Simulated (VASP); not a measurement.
# Rb2PdC2 (P-3m1) in VASP: a series of runs

The runs below take Rb2PdC2 through single point, with r2SCAN.

Program: VASP 6.6.1. These are calculated values, not measurements. Logs are shortened: lines on timing, memory, paths and dates and some standing lists are left out, and cuts for length are marked.

## (1) The cell of the first run

Symmetry: P-3m1, No. 164, trigonal system. Conventional cell: a = 5.533 Å, b = 5.533 Å, c = 5.290 Å, α = 90.00°, β = 90.00°, γ = 120.00°. Rb (site symmetry 3m) has 6 C at 3.24 to 3.66 Å and 3 Pd at 3.53 Å and 6 Rb at 3.94 to 4.37 Å within 4.4 Å. Within 2.7 Å of Pd (site symmetry -3m) lie 2 C at 2.01 Å. Within 1.7 Å of C (site symmetry 3m) lie 1 C at 1.27 Å.

## (2) Single point, r2SCAN (28.05 Å³/atom)

The input, POSCAR:

```
Rb2PdC2
1.0
    5.5327970819      0.0000000000      0.0000000000
   -2.7663985410      4.7915428269      0.0000000000
    0.0000000000      0.0000000000      5.2903682944
Rb Pd C
2 1 2
Direct
    0.3333333333      0.6666666667      0.2819432143
    0.6666666667      0.3333333333      0.7180567857
    0.0000000000      0.0000000000      0.0000000000
    0.0000000000      0.0000000000      0.3803843564
    0.0000000000      0.0000000000      0.6196156436
```

The input, INCAR.step1:

```
SYSTEM = Rb2PdC2
  PREC = Accurate
  ENCUT = 520
  ISMEAR = 0
  SIGMA = 0.02
  LREAL = .False.
  LASPH = .True.
  NELM = 100
  NBANDS = 26
  GGA = PE
  ALGO = Normal
  EDIFF = 1E-4
  LWAVE = .True.
  LCHARG = .False.
```

The input, INCAR.step2:

```
SYSTEM = Rb2PdC2
  PREC = Accurate
  ENCUT = 520
  EDIFF = 1E-6
  ISMEAR = 0
  SIGMA = 0.02
  LREAL = .False.
  LASPH = .True.
  NELM = 100
  ALGO = Normal
  ISIF = 2
  LWAVE = .False.
  LCHARG = .False.
  METAGGA = R2SCAN
  LMIXTAU = .True.
  NBANDS = 26
  ISTART = 1
```

The input, KPOINTS:

```
regular mesh
0
Gamma
  6 6 6
  0 0 0
```

Potentials or basis: VASP PAW PBE potentials, release 64 (Rb_sv, Pd, C).

The run is started by

```
$ cat potpaw_PBE.64/Rb_sv/POTCAR potpaw_PBE.64/Pd/POTCAR potpaw_PBE.64/C/POTCAR > POTCAR
$ cp INCAR.step1 INCAR
$ mpirun -np 1 vasp_std > vasp.out
$ cp INCAR.step2 INCAR
$ mpirun -np 1 vasp_std > vasp.out
```

OUTCAR:

```text
SYSTEM = Rb2PdC2
   PREC = Accurate
   ENCUT = 520
   EDIFF = 1E-6
   ISMEAR = 0
   LREAL = .False.
   LASPH = .True.
   NELM = 100
   ISIF = 2
   METAGGA = R2SCAN
   ISTART = 1

 ion  position               nearest neighbor table
   1  0.333  0.667  0.282-   4 3.24   4 3.24   4 3.24   3 3.53   3 3.53   3 3.53   5 3.66   5 3.66
                             5 3.66   2 3.94   2 3.94   2 3.94   2 4.37   2 4.37   2 4.37
   2  0.667  0.333  0.718-   5 3.24   5 3.24   5 3.24   3 3.53   3 3.53   3 3.53   4 3.66   4 3.66
                             4 3.66   1 3.94   1 3.94   1 3.94   1 4.37   1 4.37   1 4.37
   3  0.000  0.000  0.000-   4 2.01   5 2.01   1 3.53   2 3.53   2 3.53   1 3.53   2 3.53   1 3.53

   4  0.000  0.000  0.380-   5 1.27   3 2.01   1 3.24   1 3.24   1 3.24   2 3.66   2 3.66   2 3.66

   5  0.000  0.000  0.620-   4 1.27   3 2.01   2 3.24   2 3.24   2 3.24   1 3.66   1 3.66   1 3.66

  LATTYP: Found a hexagonal cell.
 ALAT       =     5.5327970819
 C/A-ratio  =     0.9561833221

  Lattice vectors:

 A1 = (   5.5327970819,   0.0000000000,   0.0000000000)
 A2 = (  -2.7663985410,   4.7915428269,   0.0000000000)
 A3 = (   0.0000000000,   0.0000000000,   5.2903682944)

Analysis of symmetry for initial positions (statically):
=====================================================================
 Subroutine PRICEL returns:
 Original cell was already a primitive cell.

 Routine SETGRP: Setting up the symmetry group for a
 hexagonal supercell.

 Subroutine GETGRP returns: Found 12 space group operations
 (whereof 12 operations were pure point group operations)
 out of a pool of 24 trial point group operations.

The static configuration has the point symmetry D_3d.

Analysis of symmetry for dynamics (positions and initial velocities):
=====================================================================
 Subroutine PRICEL returns:
 Original cell was already a primitive cell.

 Routine SETGRP: Setting up the symmetry group for a
 hexagonal supercell.

 Subroutine GETGRP returns: Found 12 space group operations
 (whereof 12 operations were pure point group operations)
 out of a pool of 24 trial point group operations.

The dynamic configuration has the point symmetry D_3d.

 Subroutine INISYM returns: Found 12 space group operations
 (whereof 12 operations are pure point group operations),
 and found     1 'primitive' translations

----------------------------------------------------------------------------------------

                                     Primitive cell

  volume of cell :     140.2510

  direct lattice vectors                    reciprocal lattice vectors
     5.532797082  0.000000000  0.000000000     0.180740408  0.104350523  0.000000000
    -2.766398541  4.791542827  0.000000000     0.000000000  0.208701046  0.000000000
     0.000000000  0.000000000  5.290368294     0.000000000  0.000000000  0.189022757

  length of vectors
     5.532797082  5.532797082  5.290368294     0.208701046  0.208701046  0.189022757

  position of ions in fractional coordinates (direct lattice)
     0.333333333  0.666666667  0.281943214
     0.666666667  0.333333333  0.718056786
     0.000000000  0.000000000  0.000000000
     0.000000000  0.000000000  0.380384356
     0.000000000  0.000000000  0.619615644

  ion indices of the primitive-cell ions
   primitive index   ion index
                 1           1
                 2           2
                 3           3
                 4           4
                 5           5

----------------------------------------------------------------------------------------

 KPOINTS: regular mesh

Automatic generation of k-mesh.
 Grid dimensions read from file:
 generate k-points for:    6    6    6

 Generating k-lattice:

  Cartesian coordinates                     Fractional coordinates (reciprocal lattice)
     0.030123401  0.017391754  0.000000000     0.166666667 -0.000000000  0.000000000
     0.000000000  0.034783508  0.000000000     0.000000000  0.166666667  0.000000000
     0.000000000  0.000000000  0.031503793     0.000000000  0.000000000  0.166666667

  Length of vectors
     0.034783508  0.034783508  0.031503793

  Shift w.r.t. Gamma in fractional coordinates (k-lattice)
     0.000000000  0.000000000  0.000000000

 Subroutine IBZKPT returns following result:
 ===========================================

 Found     34 irreducible k-points:

 Following reciprocal coordinates:
            Coordinates               Weight
  0.000000  0.000000  0.000000      1.000000
  0.166667 -0.000000  0.000000      6.000000
  0.333333 -0.000000  0.000000      6.000000
  0.500000  0.000000  0.000000      3.000000
  0.166667  0.166667  0.000000      6.000000
  0.333333  0.166667  0.000000     12.000000
[... 16 lines left out ...]
  0.500000  0.000000  0.333333      6.000000
  0.166667  0.166667  0.333333     12.000000
 [... further k-points ...]
   k-points           NKPTS =     34   k-points in BZ     NKDIM =     34   number of bands    NBANDS=     26
   number of dos      NEDOS =    301   number of ions     NIONS =      5
   total plane-waves  NPLWV =  70560
   dimension x,y,z NGX =    42 NGY =   42 NGZ =   40
   dimension x,y,z NGXF=    84 NGYF=   84 NGZF=   80
   ions per type =               2   1   2
   NGX,Y,Z   is equivalent  to a cutoff of  12.62, 12.62, 12.57 a.u.
   NGXF,Y,Z  is equivalent  to a cutoff of  25.24, 25.24, 25.14 a.u.
 SYSTEM =  Rb2PdC2
   PREC   = accura    normal or accurate (medium, high low for compatibility)
   ISTART =      1    job   : 0-new  1-cont  2-samecut
   ICHARG =      0    charge: 1-file 2-atom 10-const
   ISPIN  =      1    spin polarized calculation?
   LNONCOLLINEAR =      F non collinear calculations
   LSORBIT =      F    spin-orbit coupling
   LASPH  =      T    aspherical Exc in radial PAW
   ENCUT  =  520.0 eV  38.22 Ry    6.18 a.u.  10.29 10.29  9.84*2*pi/ulx,y,z
   NELM   =    100;   NELMIN=  2; NELMDL=  0     # of ELM steps
   EDIFF  = 0.1E-05   stopping-criterion for ELM
   LREAL  =      F    real-space projection
   EDIFFG = 0.1E-04   stopping-criterion for IOM
   NSW    =      0    number of steps for IOM
   IBRION =     -1    ionic relax: 0-MD 1-quasi-New 2-CG
   NFREE  =      0    steps in history (QN), initial steepest desc. (CG)
   ISIF   =      2    stress and relaxation
   ISYM   =      2    0-nonsym 1-usesym 2-fastsym
   POTIM  = 0.5000    time-step for ionic-motion
   TEBEG  =    0.0;   TEEND  =   0.0 temperature during run
   PSTRESS=    0.0 pullay stress
   NELECT =      36.0000    total number of electrons
   NUPDOWN=      -1.0000    fix difference up-down
   EMIN   =  10.00;   EMAX   =-10.00  energy-range for DOS
   EFERMI =   0.00;   METHOD = LEGACY
   ISMEAR =     0;   SIGMA  =   0.02  broadening in eV -4-tet -1-fermi 0-gaus
   EFERMI_NEDOS =   21; number of points for ismear=-14 and -15
   IALGO  =     38    algorithm
   IMIX   =      4    mixing-type and parameters
     AMIX     =   0.40;   BMIX     =  1.00
     AMIX_MAG =   1.60;   BMIX_MAG =  1.00
  volume/ion in A,a.u.               =      28.05       189.29
  Fermi-wavevector in a.u.,A,eV,Ry     =   1.040416  1.966101 14.727834  1.082465
  Thomas-Fermi vector in A             =   2.174991
   LORBIT       =      0    0 simple, 1 ext, 2 COOP (PROOUT), +10 PAW based schemes
   METAGGA = R2SCAN    functional components
   LHFCALC =     F    Hartree Fock is set to
   AEXX    =    0.0000 exact exchange contribution
   IVDW    =     0    specifies the selected vdW correction
   LEPSILON=     F    determine dielectric tensor
   LRPA    =     F    only Hartree local field effects (RPA)
 non-spin polarized calculation
 Gauss-broadening in eV      SIGMA  =   0.02
  energy-cutoff  :      520.00
  volume of cell :      140.25
 maximum number of plane-waves:      3796
 NGX is ok and might be reduce to    42
   NGX = 21   NGY = 21   NGZ = 19

 number of electron      35.9999997 magnetization

 Free energy of the ion-electron system (eV)
  ---------------------------------------------------
  ext. energy  EPLUGINS =         0.00000000
  ---------------------------------------------------
  free energy    TOTEN  =       -70.87244497 eV

  energy without entropy =      -70.87244497  energy(sigma->0) =      -70.87244497

 E-fermi :   1.1450     XC(G=0):  -8.3161

 val. band max:        1.0543309623   @ k =   0.0000   0.0000   0.5000
 cond. band min:       2.6902263632   @ k =   0.5000   0.0000   0.5000
 fundamental gap:      1.6358954009
 Fermi energy:         1.1449770134

 k-point     1 :       0.0000    0.0000    0.0000
  band No.  band energies     occupation
      1     -27.0963      2.00000
      2     -27.0334      2.00000
      3     -12.9092      2.00000
      4     -10.8451      2.00000
      5     -10.7113      2.00000
      6     -10.7113      2.00000
[... 18 lines left out ...]
     25       7.3002      0.00000
     26       7.3002      0.00000

 k-point     2 :       0.1667   -0.0000    0.0000
  band No.  band energies     occupation
      1     -27.0923      2.00000
      2     -27.0369      2.00000
      3     -12.9261      2.00000
      4     -10.8340      2.00000
      5     -10.7284      2.00000
      6     -10.7181      2.00000
[... 18 lines left out ...]
     25       7.3327      0.00000
     26       7.7988      0.00000

 k-point     3 :       0.3333   -0.0000    0.0000
  band No.  band energies     occupation
      1     -27.0822      2.00000
      2     -27.0461      2.00000
      3     -12.9606      2.00000
      4     -10.8089      2.00000
      5     -10.7582      2.00000
      6     -10.7007      2.00000
[... 18 lines left out ...]
     25       7.3699      0.00000
     26       7.8084      0.00000

 k-point     4 :       0.5000    0.0000    0.0000
  band No.  band energies     occupation
      1     -27.0742      2.00000
      2     -27.0536      2.00000
      3     -12.9782      2.00000
      4     -10.7908      2.00000
      5     -10.7716      2.00000
      6     -10.6886      2.00000
[... 18 lines left out ...]
     25       7.4338      0.00000
     26       7.4610      0.00000

 k-point     5 :       0.1667    0.1667    0.0000
  band No.  band energies     occupation
      1     -27.0851      2.00000
      2     -27.0434      2.00000
      3     -12.9521      2.00000
      4     -10.8170      2.00000
      5     -10.7372      2.00000
      6     -10.7168      2.00000
[... 18 lines left out ...]
     25       7.2081      0.00000
     26       7.6475      0.00000

 k-point     6 :       0.3333    0.1667    0.0000
  band No.  band energies     occupation
      1     -27.0743      2.00000
      2     -27.0535      2.00000
      3     -12.9788      2.00000
      4     -10.7904      2.00000
      5     -10.7548      2.00000
      6     -10.6847      2.00000
[... 427 lines left out ...]
 k-point    21 :       0.3333   -0.0000    0.3333
  band No.  band energies     occupation
      1     -27.0762      2.00000
      2     -27.0511      2.00000
      3     -12.8724      2.00000
      4     -10.8209      2.00000
      5     -10.8004      2.00000
      6     -10.7079      2.00000
[... 18 lines left out ...]
     25       7.0091      0.00000
     26       7.4062      0.00000

 k-point    22 :       0.0000    0.3333    0.3333
  band No.  band energies     occupation
      1     -27.0762      2.00000
      2     -27.0511      2.00000
      3     -12.8714      2.00000
      4     -10.8793      2.00000
      5     -10.7492      2.00000
      6     -10.7130      2.00000
[... 18 lines left out ...]
     25       7.2037      0.00000
     26       7.2587      0.00000

 k-point    23 :       0.5000    0.0000    0.3333
  band No.  band energies     occupation
      1     -27.0706      2.00000
      2     -27.0562      2.00000
      3     -12.8874      2.00000
      4     -10.8655      2.00000
      5     -10.7921      2.00000
      6     -10.7218      2.00000
[... 18 lines left out ...]
     25       7.2126      0.00000
     26       7.3836      0.00000

 k-point    24 :       0.1667    0.1667    0.3333
  band No.  band energies     occupation
      1     -27.0783      2.00000
      2     -27.0493      2.00000
      3     -12.8641      2.00000
      4     -10.8572      2.00000
      5     -10.7676      2.00000
      6     -10.6697      2.00000
[... 18 lines left out ...]
     25       7.1037      0.00000
     26       7.4577      0.00000

 [... further k-points ...]

------------------------ aborting loop because EDIFF is reached ----------------------------------------

  FORCE on cell =-STRESS in cart. coord.  units (eV):
  Direction    XX          YY          ZZ          XY          YZ          ZX
  --------------------------------------------------------------------------------------
  -------------------------------------------------------------------------------------
  Total       -1.1352476     -1.1352476     -1.0656217      0.0000000     -0.0000000      0.0000000
  in kB      -12.9686611    -12.9686611    -12.1732804      0.0000000     -0.0000000      0.0000000
  external PRESSURE =     -12.7035342 kB  Pullay stress =       0.0000000 kB

 VOLUME and BASIS-vectors are now :
 -----------------------------------------------------------------------------
  energy-cutoff  :      520.00
  volume of cell :      140.25
      direct lattice vectors                 reciprocal lattice vectors
     5.532797082  0.000000000  0.000000000     0.180740408  0.104350523  0.000000000
    -2.766398541  4.791542827  0.000000000     0.000000000  0.208701046  0.000000000
     0.000000000  0.000000000  5.290368294     0.000000000  0.000000000  0.189022757

 POSITION                                       TOTAL-FORCE (eV/Angst)
 -----------------------------------------------------------------------------------
     -0.00000      3.19436      1.49158        -0.000000      0.000000      0.003753
      2.76640      1.59718      3.79878         0.000000     -0.000000     -0.003753
      0.00000      0.00000      0.00000        -0.000000      0.000000      0.000000
      0.00000      0.00000      2.01237        -0.000000      0.000000     -0.196026
      0.00000      0.00000      3.27799        -0.000000      0.000000      0.196026
 -----------------------------------------------------------------------------------
    total drift:                               -0.000000      0.000000      0.000000

  FREE ENERGIE OF THE ION-ELECTRON SYSTEM (eV)
  ---------------------------------------------------
  free  energy   TOTEN  =       -70.8724449707 eV

  energy  without entropy=      -70.8724449707  energy(sigma->0) =      -70.87244497
```

It took 8.7 min on 1 thread of AMD EPYC 9R45 (Zen 5), shared host; peak memory 0.32 GiB.

What came out:

- Free energy: -70.8724 eV
- Pressure: -1.3 GPa
- Largest force: 0.196 eV/Å
- Band gap on the k mesh: 1.64 eV

Forces on the atoms (eV/Å):
```
Rb   0.000  0.000  0.004
Rb   0.000  0.000 -0.004
Pd   0.000  0.000  0.000
C    0.000  0.000 -0.196
C    0.000  0.000  0.196
```

Levels at points of the mesh, in eV from the valence-band top:
| k point | band 16 | band 17 | band 18 | band 19 | band 20 | band 21 |
| --- | --- | --- | --- | --- | --- | --- |
| (0.00, 0.00, 0.00) | -1.39 | -1.18 | -1.18 | 3.64 | 3.74 | 5.23 |
| (0.50, 0.00, 0.00) | -1.25 | -1.14 | -0.60 | 2.35 | 3.25 | 4.44 |
| (0.00, 0.00, 0.50) | -1.19 | 0.00 | 0.00 | 2.50 | 2.50 | 3.71 |
| (0.50, 0.00, 0.50) | -0.87 | 0.00 | 0.00 | 1.64 | 2.83 | 4.63 |

Caveat: the PAW data sets were made with another functional, which shifts forces and pressure a little. A k mesh can miss the band edges.

## (3) Single point, r2SCAN (29.11 Å³/atom)

This run uses another cell than the first one, of 29.11 Å³/atom.

The input, POSCAR:

```
Rb2PdC2
1.0
    5.6297729266      0.0000000000      0.0000000000
   -2.8148864633      4.8755263720      0.0000000000
    0.0000000000      0.0000000000      5.3024972932
Rb Pd C
2 1 2
Direct
    0.3333333333      0.6666666667      0.2809462770
    0.6666666667      0.3333333333      0.7190537230
    0.0000000000      0.0000000000      0.0000000000
    0.0000000000      0.0000000000      0.3804765250
    0.0000000000      0.0000000000      0.6195234750
```

The input, INCAR.step1:

```
ALGO     = Normal         # electronic algorithm
EDIFF    = 1E-4           # SCF threshold, eV
ENCUT    = 520            # plane-wave cutoff, eV
GGA      = PE             # functional
ISMEAR   = 0              # smearing method
LASPH    = T              # aspherical terms in the spheres
LCHARG   = F              # write CHGCAR
LREAL    = F              # projectors in reciprocal space
LWAVE    = T              # write WAVECAR
NBANDS   = 26             # bands
NELM     = 100            # most SCF steps
PREC     = Accurate       # precision mode
SIGMA    = 0.02           # smearing width, eV
```

The input, INCAR.step2:

```
ALGO     = Normal         # electronic algorithm
EDIFF    = 1E-6           # SCF threshold, eV
ENCUT    = 520            # plane-wave cutoff, eV
ISIF     = 2              # what is computed and relaxed
ISMEAR   = 0              # smearing method
ISTART   = 1            
LASPH    = T              # aspherical terms in the spheres
LCHARG   = F              # write CHGCAR
LMIXTAU  = T            
LREAL    = F              # projectors in reciprocal space
LWAVE    = F              # write WAVECAR
METAGGA  = R2SCAN         # meta-GGA
NBANDS   = 26             # bands
NELM     = 100            # most SCF steps
PREC     = Accurate       # precision mode
SIGMA    = 0.02           # smearing width, eV
```

The input, KPOINTS:

```
k-points
0
Gamma
  6 6 6
```

Potentials or basis: VASP PAW PBE potentials, release 64 (Rb_sv, Pd, C).

The run is started by

```
$ cat potpaw_PBE.64/Rb_sv/POTCAR potpaw_PBE.64/Pd/POTCAR potpaw_PBE.64/C/POTCAR > POTCAR
$ cp INCAR.step1 INCAR
$ mpirun -np 1 vasp_std > vasp.out
$ cp INCAR.step2 INCAR
$ mpirun -np 1 vasp_std > vasp.out
```

It took 8.2 min on 1 thread of AMD EPYC 9R45 (Zen 5), shared host; peak memory 0.32 GiB.

It converged, with:

```yaml
Free_energy: -70.8190 eV
Pressure: -1.9 GPa
Largest_force: 0.194 eV/Å
Band_gap_on_the_k_mesh: 1.59 eV
```

Forces on the atoms (eV/Å):
```
Rb   0.000  0.000  0.004
Rb   0.000  0.000 -0.004
Pd   0.000  0.000  0.000
C    0.000  0.000 -0.194
C    0.000  0.000  0.194
```

Stress tensor (GPa, compression positive):
```
-1.97  0.00  0.00
 0.00 -1.97  0.00
 0.00  0.00 -1.88
```

Levels at points of the mesh, in eV from the valence-band top:
| k point | band 15 | band 16 | band 17 | band 18 | band 19 | band 20 | band 21 | band 22 |
| --- | --- | --- | --- | --- | --- | --- | --- | --- |
| (0.00, 0.00, 0.00) | -1.87 | -1.40 | -1.17 | -1.17 | 3.45 | 3.65 | 5.16 | 5.16 |
| (0.50, 0.00, 0.00) | -1.84 | -1.24 | -1.14 | -0.63 | 2.25 | 3.15 | 4.37 | 5.26 |
| (0.00, 0.00, 0.50) | -1.18 | -1.18 | 0.00 | 0.00 | 2.47 | 2.47 | 3.53 | 4.27 |
| (0.50, 0.00, 0.50) | -1.14 | -0.89 | -0.01 | 0.00 | 1.59 | 2.75 | 4.48 | 4.60 |

Caveat: the PAW data sets were made with another functional, which shifts forces and pressure a little.
